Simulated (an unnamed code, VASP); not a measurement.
# BaSi2: VASP beside the unnamed code, part 2 of 2

Wanted: the spread between two codes on one cell, functional and k mesh. The cell is taken from a series of VASP runs on this material, whose earlier steps may have relaxed, scaled or displaced it; both programs get it as it stands.

VASP 6.6.1 and the unnamed code.

So far. Step 4 (Side by side): The walks stopped with 0.01 GPa left in the unnamed code and 0.02 GPa in VASP; each walk ends within a tolerance, so the volume difference is uncertain by about these residues over the bulk modulus, most in soft cells.

## 6. VASP: relaxation of cell and atoms, PBEsol, spin-orbit coupling

Level of this step: PBEsol, spin-orbit coupling; plane waves and PAW (Ba_sv, Si) (VASP).

The same cell, functional, mesh and smearing now go to VASP, with its own data sets and cutoff.

INCAR

```
SYSTEM = BaSi2
PREC = Accurate
ENCUT = 450
EDIFF = 1E-06
NELM = 100
ISMEAR = 1
SIGMA = 0.15
LREAL = .FALSE.
ALGO = Normal
GGA = PS
LNONCOLLINEAR = .TRUE.
MAGMOM = 0 0 0 0 0 0 0 0 0
NBANDS = 30
GGA_COMPAT = .FALSE.
LASPH = .TRUE.
LSORBIT = .TRUE.
LORBIT = 11
LWAVE = .FALSE.
LCHARG = .FALSE.
KPAR = 2
IBRION = 2
NSW = 50
ISIF = 3
EDIFFG = -0.004
```

POSCAR

```
BaSi2
1.0
    4.0412923545      0.0000000000      0.0000000000
   -2.0206461773      3.4998618431      0.0000000000
    0.0000000000      0.0000000000      5.2527537702
Ba Si
1 2
Direct
    0.0000000000      0.0000000000      0.0000000000
    0.6666666667      0.3333333333      0.5625864927
    0.3333333333      0.6666666667      0.4374135073
```

KPOINTS

```
Automatic mesh
0
Gamma
8 8 6
0 0 0
```

The projector-augmented-wave data sets are Ba_sv and Si (PBE family, release 64).

On the command line:

```bash
> mpirun -np 2 vasp_ncl
```

Numbers of over 12 decimals in the logs are rounded to 6 here.

The log of the run:

```text
[banner, memory and clock lines left out]
running    2 mpi-ranks, on    1 nodes
[...]
|                                                                             |
|               ----> ADVICE to this user running VASP <----                  |
|                                                                             |
|     You enforced a specific xc type in the INCAR file but a different       |
|     [... a line on the potential file left out ...]
|     I HOPE YOU KNOW WHAT YOU ARE DOING!                                     |
|                                                                             |

 LDA part: xc-table for (Slater+PW92), standard interpolation
 POSCAR, INCAR and KPOINTS ok, starting setup
[...]
entering main loop
       N       E                     dE             d eps       ncg     rms          rms(c)
DAV:   1     0.744834089455E+02    0.74483E+02   -0.68899E+03  3000   0.924E+02
DAV:   2    -0.101151423595E+02   -0.84599E+02   -0.81247E+02  4190   0.175E+02
DAV:   3    -0.151047146725E+02   -0.49896E+01   -0.49315E+01  4122   0.406E+01
DAV:   4    -0.152297862081E+02   -0.12507E+00   -0.12496E+00  4344   0.617E+00
[...]
DAV:  10    -0.150563754145E+02    0.36124E-05   -0.15301E-04  3612   0.608E-02    0.493E-02
DAV:  11    -0.150563729377E+02    0.24768E-05   -0.31634E-05  3558   0.317E-02    0.564E-03
DAV:  12    -0.150563731186E+02   -0.18088E-06   -0.24821E-06  3432   0.755E-03
   1 F= -.15056373E+02 E0= -.15056199E+02  d E =-.150564E+02  mag=     0.0000     0.0000    -0.0000
[...]
N       E                     dE             d eps       ncg     rms          rms(c)
DAV:   1    -0.150563800361E+02   -0.70984E-05   -0.24562E-04  3252   0.916E-02    0.828E-03
DAV:   2    -0.150563782496E+02    0.17865E-05   -0.46797E-06  3688   0.130E-02    0.471E-03
DAV:   3    -0.150563772216E+02    0.10280E-05   -0.22672E-06  3650   0.977E-03    0.889E-04
DAV:   4    -0.150563772290E+02   -0.74502E-08   -0.11163E-07  1830   0.204E-03
   2 F= -.15056377E+02 E0= -.15056199E+02  d E =-.411045E-05  mag=     0.0000     0.0000    -0.0000
 trial-energy change:   -0.000004  1 .order   -0.000004   -0.000006   -0.000003
 step:   2.4988(harm=  2.4988)  dis= 0.00040  next Energy=   -15.056380 (dE=-0.696E-05)
 reached required accuracy - stopping structural energy minimisation
```

Parts of OUTCAR (step 6):

```text
  Total        0.0017580      0.0017580     -0.0086230     -0.0000000     -0.0000000     -0.0000000
  in kB        0.0379114      0.0379114     -0.1859527     -0.0000000     -0.0000000     -0.0000000
  external PRESSURE =      -0.0367100 kB  Pullay stress =       0.0000000 kB

 POSITION                                       TOTAL-FORCE (eV/Angst)
 -----------------------------------------------------------------------------------
      4.04175     -0.00000      0.00000        -0.000000      0.000000      0.000000
      2.02088      1.16675      2.95433         0.000000      0.000000     -0.003385
     -0.00000      2.33351      2.29729        -0.000000     -0.000000      0.003385
 -----------------------------------------------------------------------------------
    total drift:                               -0.000000      0.000000     -0.000000

  FREE ENERGIE OF THE ION-ELECTRON SYSTEM (eV)
  ---------------------------------------------------
  free  energy   TOTEN  =       -15.0563772290 eV

  energy  without entropy=      -15.0558437509  energy(sigma->0) =      -15.05619940

 magnetization (x)
# of ion       s       p       d       tot
------------------------------------------
    1       -0.000   0.000  -0.000  -0.000
    2        0.000   0.000   0.000   0.000
    3        0.000   0.000   0.000   0.000
--------------------------------------------------
tot         -0.000   0.000  -0.000  -0.000

 magnetization (y)
# of ion       s       p       d       tot
------------------------------------------
    1       -0.000  -0.000   0.000   0.000
    2        0.000   0.000   0.000   0.000
    3        0.000   0.000   0.000   0.000
--------------------------------------------------
tot         -0.000  -0.000   0.000   0.000

 magnetization (z)
# of ion       s       p       d       tot
------------------------------------------
    1       -0.000   0.000   0.000  -0.000
    2        0.000   0.000   0.000   0.000
    3        0.000   0.000   0.000   0.000
--------------------------------------------------
tot         -0.000   0.000   0.000  -0.000

[... 1 part as in an earlier step ...]

[... 3 further parts left out ...]
[key lines of the parts left out:]
E-fermi :   5.1723
```

## 7. Differences

What differs besides the data sets and the points named for the pairs above, as far as they apply: spin-orbit coupling enters by fully relativistic files in the unnamed code and inside the spheres in VASP; the unnamed code makes its cores anew for this functional, VASP keeps those of its PBE data sets. Total energies have different zeros and are not compared.

Both answers:

| quantity | unnamed code | VASP | difference |
| --- | --- | --- | --- |
| volume (Å³) | 73.62 | 74.30 | -0.91 % |
| edge a after relaxation, in the typed setting (Å) | 4.031 | 4.042 | -0.27 % |
| edge c after relaxation, in the typed setting (Å) | 5.232 | 5.252 | -0.37 % |

The walks stopped with 0.02 GPa left in the unnamed code and 0.00 GPa in VASP; each walk ends within a tolerance, so the volume difference is uncertain by about these residues over the bulk modulus, most in soft cells.

## 8. Results

- difference in volume (relaxation of cell and atoms, PBE): -0.71 %
- difference in volume (relaxation of cell and atoms, PBEsol, spin-orbit coupling): -0.91 %

The difference in volume is -0.91 % (relaxation of cell and atoms, PBEsol, spin-orbit coupling), within the 1.2 % picked in this series as the mark of a large difference, as far as the stopping tolerances let one tell. Such differences can come from data sets, numerical settings and the points named under the comparisons, not from the functional's error against experiment.

[Lines on the potential files, build, host, timing and source positions are cut from VASP's logs without a mark.]

[Logs are printed without paths, hosts, clocks, repeated set-up lines and the standing remarks that a program may print on its own settings, such as how far it seeks lower states.]

[Hosts, paths, dates, database ids (printed as entryN), source tags and the programs' standing remarks are cut or masked in the printed files.]
